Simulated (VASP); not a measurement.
## CuBiSeO: the band gap up a ladder of functionals

How does the gap of CuBiSeO depend on the functional? The levels: LDA, r2SCAN, TB-mBJ, AM05, BLYP, HSE06, HSE03, r2SCANh, LDA + SOC and TB-mBJ + SOC. The start is a computed cell from the Materials Project.

Main program and level: VASP 6.6.1; LDA; plane waves and PAW (Cu, Bi_d, Se, O), in the first sound run; inputs show where later runs differ.

### Step 1. Starting point

Symmetry: P4/nmm, No. 129, tetragonal system. Conventional cell: a = 3.950 Å, b = 3.950 Å, c = 9.068 Å, α = 90.00°, β = 90.00°, γ = 90.00°. Nearest to Cu lie 4 Se at 2.52 Å and 4 Cu at 2.79 Å. Bi has 4 O at 2.35 Å and 4 Se at 3.27 Å nearest. Nearest to Se lie 4 Cu at 2.52 Å and 4 Bi at 3.27 Å. O has 4 Bi at 2.35 Å nearest. Farther neighbours and most contacts between anions are not listed.

Coordinates:

```cif
data_structure
_symmetry_space_group_name_H-M 'P 1'
_symmetry_Int_Tables_number 1
_cell_length_a 3.9497
_cell_length_b 3.9497
_cell_length_c 9.0675
_cell_angle_alpha 90.000
_cell_angle_beta 90.000
_cell_angle_gamma 90.000
_cell_volume 141.46
loop_
_atom_site_label
_atom_site_type_symbol
_atom_site_fract_x
_atom_site_fract_y
_atom_site_fract_z
_atom_site_occupancy
Cu1 Cu 0.00000 0.00000 0.50000 1
Cu2 Cu 0.50000 0.50000 0.50000 1
Bi3 Bi 0.00000 0.50000 0.86018 1
Bi4 Bi 0.50000 0.00000 0.13982 1
Se5 Se 0.50000 0.00000 0.67282 1
Se6 Se 0.00000 0.50000 0.32718 1
O7 O 0.50000 0.50000 0.00000 1
O8 O 0.00000 0.00000 0.00000 1
```

### Step 2. Bands with LDA, k 4×4×2

The mesh alone shows little of the dispersion and can miss band extrema, so KPOINTS_OPT adds a path through the symmetry points after the self-consistent cycle. LDA, the lowest rung, knows the local density alone.

The input, INCAR:

```
SYSTEM = CuBiSeO
PREC = Accurate
ENCUT = 520
EDIFF = 1E-06
NELM = 100
ISMEAR = 0
SIGMA = 0.02
LREAL = .FALSE.
ALGO = Normal
GGA = CA
NBANDS = 59
LASPH = .TRUE.
LORBIT = 11
LWAVE = .FALSE.
LCHARG = .FALSE.
KPAR = 4
NCORE = 2
```

The input, POSCAR:

```
CuBiSeO
1.0
    3.9497130000      0.0000000000      0.0000000000
    0.0000000000      3.9497130000      0.0000000000
    0.0000000000      0.0000000000      9.0675050000
Cu Bi Se O
2 2 2 2
Direct
    0.0000000000      0.0000000000      0.5000000000
    0.5000000000      0.5000000000      0.5000000000
    0.0000000000      0.5000000000      0.8601790000
    0.5000000000      0.0000000000      0.1398210000
    0.5000000000      0.0000000000      0.6728240000
    0.0000000000      0.5000000000      0.3271760000
    0.5000000000      0.5000000000      0.0000000000
    0.0000000000      0.0000000000      0.0000000000
```

The input, KPOINTS:

```
Automatic mesh
0
Gamma
4 4 2
0 0 0
```

The input, KPOINTS_OPT:

```
Line mode
12
Line-mode
Reciprocal
  0.00000000   0.00000000   0.00000000 GAMMA
  0.00000000   0.50000000   0.00000000 X

  0.00000000   0.50000000   0.00000000 X
  0.50000000   0.50000000   0.00000000 M

  0.50000000   0.50000000   0.00000000 M
  0.00000000   0.00000000   0.00000000 GAMMA

  0.00000000   0.00000000   0.00000000 GAMMA
  0.00000000   0.00000000   0.50000000 Z

  0.00000000   0.00000000   0.50000000 Z
  0.00000000   0.50000000   0.50000000 R

  0.00000000   0.50000000   0.50000000 R
  0.50000000   0.50000000   0.50000000 A

  0.50000000   0.50000000   0.50000000 A
  0.00000000   0.00000000   0.50000000 Z

  0.00000000   0.50000000   0.00000000 X
  0.00000000   0.50000000   0.50000000 R

  0.50000000   0.50000000   0.00000000 M
  0.50000000   0.50000000   0.50000000 A
```

PAW data sets: Cu, Bi_d, Se and O (PBE family, release 64).

Started as:

```
$ mpirun -np 8 vasp_std
```

Numbers of over 12 decimals in the logs are rounded to 6 here.

The program printed:

```text
[banner, memory and clock lines left out]
running    8 mpi-ranks, on    1 nodes
 distrk:  each k-point on    2 cores,    4 groups
 distr:  one band on    2 cores,    1 groups

 POSCAR found type information on POSCAR CuBiSeO
 POSCAR found :  4 types and       8 ions
|                                                                             |
|               ----> ADVICE to this user running VASP <----                  |
|                                                                             |
|     You enforced a specific xc type in the INCAR file but a different       |
|     [... a line on the potential file left out ...]
|     I HOPE YOU KNOW WHAT YOU ARE DOING!                                     |
|                                                                             |

 LDA part: xc-table for (Slater(with rela. corr.)+CA(PZ))
 , standard interpolation
 POSCAR, INCAR and KPOINTS ok, starting setup
 FFT: planning ... GRIDC
 FFT: planning ... GRID_SOFT
 FFT: planning ... GRID
 WAVECAR not read
 entering main loop
       N       E                     dE             d eps       ncg     rms          rms(c)
DAV:   1     0.876778881788E+03    0.87678E+03   -0.33312E+04  1448   0.164E+03
DAV:   2     0.112471864965E+03   -0.76431E+03   -0.70975E+03  1432   0.458E+02
DAV:   3    -0.382325448891E+02   -0.15070E+03   -0.14155E+03  1595   0.196E+02
DAV:   4    -0.488367326160E+02   -0.10604E+02   -0.10418E+02  1850   0.556E+01
DAV:   5    -0.492578524055E+02   -0.42112E+00   -0.42084E+00  2216   0.119E+01    0.160E+01
DAV:   6    -0.467345693693E+02    0.25233E+01   -0.34861E+01  2096   0.820E+01    0.112E+01
DAV:   7    -0.438009444061E+02    0.29336E+01   -0.10196E+01  1856   0.576E+01    0.360E+00
DAV:   8    -0.437874670661E+02    0.13477E-01   -0.18583E+00  2144   0.913E+00    0.161E+00
DAV:   9    -0.437613845048E+02    0.26083E-01   -0.10487E-01  2202   0.255E+00    0.355E-01
DAV:  10    -0.437615010096E+02   -0.11650E-03   -0.20387E-02  2024   0.160E+00    0.257E-01
DAV:  11    -0.437607754187E+02    0.72559E-03   -0.67829E-03  2106   0.123E+00    0.842E-02
DAV:  12    -0.437608039918E+02   -0.28573E-04   -0.10176E-03  2112   0.478E-01    0.499E-02
DAV:  13    -0.437607534336E+02    0.50558E-04   -0.36582E-04  2080   0.268E-01    0.150E-02
DAV:  14    -0.437607538943E+02   -0.46069E-06   -0.55929E-05  2128   0.768E-02    0.609E-03
DAV:  15    -0.437607541881E+02   -0.29379E-06   -0.48682E-06  1592   0.108E-02
   1 F= -.43760754E+02 E0= -.43760754E+02  d E =-.417022E-06
 Start KPOINTS_OPT (optional k-point list driver)
k-point batch [1-12\108]
       N       E                     dE             ncg
DAV:   1     0.751565828863E+04   -0.40786E+04     1440
DAV:   2    -0.139151330134E+04   -0.89072E+04     1416
DAV:   3    -0.318476396176E+04   -0.17933E+04     1549
DAV:   4    -0.331693075019E+04   -0.13217E+03     1877
DAV:   5    -0.332168620531E+04   -0.47555E+01     2104
DAV:   6    -0.332184016828E+04   -0.15396E+00     2152
DAV:   7    -0.332184410090E+04   -0.39326E-02     2072
DAV:   8    -0.332184436422E+04   -0.26332E-03     2368
DAV:   9    -0.332184437016E+04   -0.59443E-05     1728
DAV:  10    -0.332184437051E+04   -0.34202E-06     1104
[...]
k-point batch [97-108\108]
       N       E                     dE             ncg
DAV:   1     0.724956326770E+04   -0.25612E+05     1443
DAV:   2    -0.165378040623E+04   -0.89033E+04     1424
DAV:   3    -0.338445339758E+04   -0.17307E+04     1683
DAV:   4    -0.349099505679E+04   -0.10654E+03     1792
DAV:   5    -0.349540565726E+04   -0.44106E+01     2240
DAV:   6    -0.349552614945E+04   -0.12049E+00     2216
DAV:   7    -0.349552982613E+04   -0.36767E-02     2208
DAV:   8    -0.349553004761E+04   -0.22148E-03     2320
DAV:   9    -0.349553005415E+04   -0.65383E-05     1840
DAV:  10    -0.349553005450E+04   -0.35064E-06     1160
```

Run time: 48 s. Hardware: 8 MPI ranks of Intel Xeon 6975P-C (Granite Rapids), shared host; peak memory 1.8 GiB; 5.6 min of CPU time.

The logs omit lines about the potential files and the build; timing stands in the text.

Parts of OUTCAR (step 2):

```text
ion  position               nearest neighbor table
   1  0.000  0.000  0.500-   5 2.52   6 2.52   6 2.52   5 2.52   2 2.79   2 2.79   2 2.79   2 2.79

  LATTYP: Found a simple tetragonal cell.
 ALAT       =     3.9497130000
 C/A-ratio  =     2.2957376903

 Subroutine GETGRP returns: Found 16 space group operations
 (whereof  8 operations were pure point group operations)

The static configuration has the point symmetry D_2d.
 The point group associated with its full space group is D_4h.

 Found     12 irreducible k-points:

   k-points           NKPTS =     12   k-points in BZ     NKDIM =     12   number of bands    NBANDS=     59

   dimension x,y,z NGX =    30 NGY =   30 NGZ =   70
   dimension x,y,z NGXF=    60 NGYF=   60 NGZF=  140

   ENCUT  =  520.0 eV  38.22 Ry    6.18 a.u.   7.34  7.34 16.86*2*pi/ulx,y,z

   NELECT =      76.0000    total number of electrons

 k-points in reciprocal lattice and weights: Automatic mesh
   0.00000000  0.00000000  0.00000000       0.031
   0.25000000  0.00000000  0.00000000       0.125
   0.50000000  0.00000000  0.00000000       0.062
   0.25000000  0.25000000  0.00000000       0.125
   0.50000000  0.25000000  0.00000000       0.125
   0.50000000  0.50000000  0.00000000       0.031
   0.00000000  0.00000000  0.50000000       0.031
   0.25000000  0.00000000  0.50000000       0.125
   0.50000000  0.00000000  0.50000000       0.062
   0.25000000  0.25000000  0.50000000       0.125
   0.50000000  0.25000000  0.50000000       0.125
   0.50000000  0.50000000  0.50000000       0.031

 average (electrostatic) potential at core
       1 -63.3887       2 -63.3887       3-105.0385       4-105.0385       5 -51.3883
       6 -51.3883       7 -69.1285       8 -69.1285

 E-fermi :   6.5434

 k-point     1 :       0.0000    0.0000    0.0000
  band No.  band energies     occupation
    ...
     34       5.1069      2.00000
     35       5.2664      2.00000
     36       5.6740      2.00000
     37       6.1026      2.00000
     38       6.1026      2.00000
     39       6.6943      0.00000
     40       7.3339      0.00000
     41       9.5395      0.00000
     42       9.5395      0.00000
     43       9.9386      0.00000
    ...

 k-point     2 :       0.2500    0.0000    0.0000
  band No.  band energies     occupation
    ...
     34       4.7737      2.00000
     35       5.6535      2.00000
     36       5.8603      2.00000
     37       6.0775      2.00000
     38       6.2892      2.00000
     39       7.7869      0.00000
     40       8.2550      0.00000
     41       8.4995      0.00000
     42       9.1733      0.00000
     43       9.2795      0.00000
    ...

 k-point     3 :       0.5000    0.0000    0.0000
  band No.  band energies     occupation
    ...
     34       4.4768      2.00000
     35       5.8209      2.00000
     36       5.8209      2.00000
     37       6.2550      2.00000
     38       6.2550      2.00000
     39       8.2275      0.00000
     40       8.2275      0.00000
     41       9.3840      0.00000
     42       9.3840      0.00000
     43       9.7291      0.00000
    ...

  Total       -6.0142699     -6.0142699     -5.5742559      0.0000000      0.0000000      0.0000000
  in kB      -68.1199957    -68.1199957    -63.1362235      0.0000000      0.0000000      0.0000000
  external PRESSURE =     -66.4587383 kB  Pullay stress =       0.0000000 kB

  energy-cutoff  :      520.00
  volume of cell :      141.46
      direct lattice vectors                 reciprocal lattice vectors
     3.949713000  0.000000000  0.000000000     0.253182953  0.000000000  0.000000000
     0.000000000  3.949713000  0.000000000     0.000000000  0.253182953  0.000000000
     0.000000000  0.000000000  9.067505000     0.000000000  0.000000000  0.110283920

 POSITION                                       TOTAL-FORCE (eV/Angst)
 -----------------------------------------------------------------------------------
      0.00000      0.00000      4.53375         0.000000     -0.000000      0.000000
      1.97486      1.97486      4.53375        -0.000000     -0.000000      0.000000
      0.00000      1.97486      7.79968         0.000000      0.000000      0.218017
      1.97486      0.00000      1.26783         0.000000     -0.000000     -0.218017
      1.97486      0.00000      6.10083         0.000000     -0.000000     -0.254531
      0.00000      1.97486      2.96667         0.000000     -0.000000      0.254531
      1.97486      1.97486      0.00000         0.000000      0.000000      0.000000
      0.00000      0.00000      0.00000         0.000000     -0.000000      0.000000
 -----------------------------------------------------------------------------------
    total drift:                                0.000000      0.000000      0.000000

  FREE ENERGIE OF THE ION-ELECTRON SYSTEM (eV)
  ---------------------------------------------------
  free  energy   TOTEN  =       -43.7607541881 eV

  energy  without entropy=      -43.7607537711  energy(sigma->0) =      -43.76075398

 total charge
# of ion       s       p       d       tot
------------------------------------------
    1        0.350   0.311   9.284   9.945
    2        0.350   0.311   9.284   9.945
    3        1.627   0.890  10.009  12.526
    4        1.627   0.890  10.009  12.526
    5        1.450   2.335   0.046   3.831
    6        1.450   2.335   0.046   3.831
    7        1.568   3.363   0.000   4.930
    8        1.568   3.363   0.000   4.930
--------------------------------------------------
tot          9.988  13.798  38.679  62.465

[... 3 further parts left out ...]
```

Spin-orbit coupling is off here; with elements this heavy it splits and shifts levels by tenths of an eV or more. The PAW data sets were made with PBE, though LDA sets exist; this is a small mismatch. At this level the cell is under a tension of 6.6 GPa, so at these settings it is away from equilibrium.

This step gave:

```
SCF cycles                        : 15
electrons                         : 76
bands                             : 59
irreducible k-points              : 12
symmetry operations               : 16
free energy (TOTEN)               : -43.76 eV
Fermi energy                      : 6.543 eV
pressure                          : -6.646 GPa
metallic                          : no
least gap on mesh and path        : 0.1128 eV
least direct gap on mesh and path : 0.1551 eV
valence top at k                  : 0, 0.2727, 0.5
conduction bottom at k            : 0, 0, 0.5
least direct gap at k             : 0, 0, 0.5
```

The electronic bands at the labelled points (eV, zero at the valence-band top; v1 is the highest filled band, c1 the lowest empty one):

```tsv
point	v4	v3	v2	v1	c1	c2	c3	c4
Γ	-1.22	-0.81	-0.38	-0.38	0.21	0.85	3.05	3.05
0.55 of the way	-0.78	-0.64	-0.41	-0.17	1.27	1.88	2.17	2.64
X	-0.66	-0.66	-0.23	-0.23	1.74	1.74	2.90	2.90
0.55 of the way	-1.39	-1.39	-1.05	-1.05	1.72	1.72	2.46	2.46
M	-1.76	-1.76	-1.23	-1.23	0.58	0.58	2.51	2.51
0.55 of the way	-1.08	-1.00	-0.66	-0.26	1.15	2.22	2.49	2.55
Γ	-1.22	-0.81	-0.38	-0.38	0.21	0.85	3.05	3.05
0.45 of the way	-1.22	-0.82	-0.24	-0.24	0.25	0.56	2.68	2.68
Z	-1.22	-0.74	-0.04	-0.04	0.11	0.34	2.32	2.32
0.45 of the way	-0.98	-0.83	-0.59	0.00	1.42	1.63	2.47	2.64
R	-0.60	-0.60	-0.25	-0.25	1.60	1.60	2.96	2.96
0.45 of the way	-1.24	-1.24	-0.71	-0.71	1.26	1.26	3.15	3.15
A	-1.76	-1.76	-1.04	-1.04	1.52	1.52	2.42	2.42
0.45 of the way	-1.33	-1.04	-0.98	-0.40	0.94	2.37	2.44	2.92
Z	-1.22	-0.74	-0.04	-0.04	0.11	0.34	2.32	2.32
jump to X	-0.66	-0.66	-0.23	-0.23	1.74	1.74	2.90	2.90
0.45 of the way	-0.64	-0.64	-0.24	-0.24	1.68	1.68	2.93	2.93
R	-0.60	-0.60	-0.25	-0.25	1.60	1.60	2.96	2.96
jump to M	-1.76	-1.76	-1.23	-1.23	0.58	0.58	2.51	2.51
0.55 of the way	-1.76	-1.76	-1.10	-1.10	0.99	0.99	2.71	2.71
A	-1.76	-1.76	-1.04	-1.04	1.52	1.52	2.42	2.42
```

Of the projections kept (Cu, Bi, Se, O), the largest for each band there; the rest of the weight can lie on other orbitals:

```tsv
point	v4	v3	v2	v1	c1	c2	c3	c4
Γ	Cu 1.00	Cu 0.56	Cu 0.56	Cu 0.56	Bi 0.68	Bi 0.61	Bi 0.60	Bi 0.60
X	Cu 0.67	Cu 0.67	Cu 0.59	Cu 0.59	Bi 0.35	Bi 0.35	Bi 0.75	Bi 0.75
M	Cu 1.00	Cu 1.00	Cu 0.91	Cu 0.91	Bi 0.44	Bi 0.44	Bi 0.42	Bi 0.42
Γ	Cu 1.00	Cu 0.56	Cu 0.56	Cu 0.56	Bi 0.68	Bi 0.61	Bi 0.60	Bi 0.60
Z	Cu 1.00	Se 0.53	Cu 0.54	Cu 0.54	Bi 0.69	Bi 0.56	Bi 0.71	Bi 0.71
R	Cu 0.66	Cu 0.66	Cu 0.59	Cu 0.59	Bi 0.39	Bi 0.39	Bi 0.74	Bi 0.74
```

Force by atom:

```tsv
atom	x (eV/Å)	y (eV/Å)	z (eV/Å)	size
Cu1	0.000	0.000	0.000	0.000
Cu2	0.000	0.000	0.000	0.000
Bi3	0.000	0.000	0.218	0.218
Bi4	0.000	0.000	-0.218	0.218
Se5	0.000	0.000	-0.255	0.255
Se6	0.000	0.000	0.255	0.255
O7	0.000	0.000	0.000	0.000
O8	0.000	0.000	0.000	0.000
```

The gap is 0.11 eV, indirect.

(Part 1 of 5 ends here.)

[Lines on the potential files, build, host, timing and source positions are cut from VASP's logs without a mark.]

[Logs are printed without paths, hosts, clocks, repeated set-up lines and the standing remarks that a program may print on its own settings, such as how far it seeks lower states.]

[Hosts, paths, dates, database ids (printed as entryN), source tags and the programs' standing remarks are cut or masked in the printed files.]

[A measured line is paired with the nearest computed mode of its activity, which favours agreement.]

[In band tables of VASP the shares of atoms and orbitals are scaled to a sum of 1 inside the atoms' spheres.]
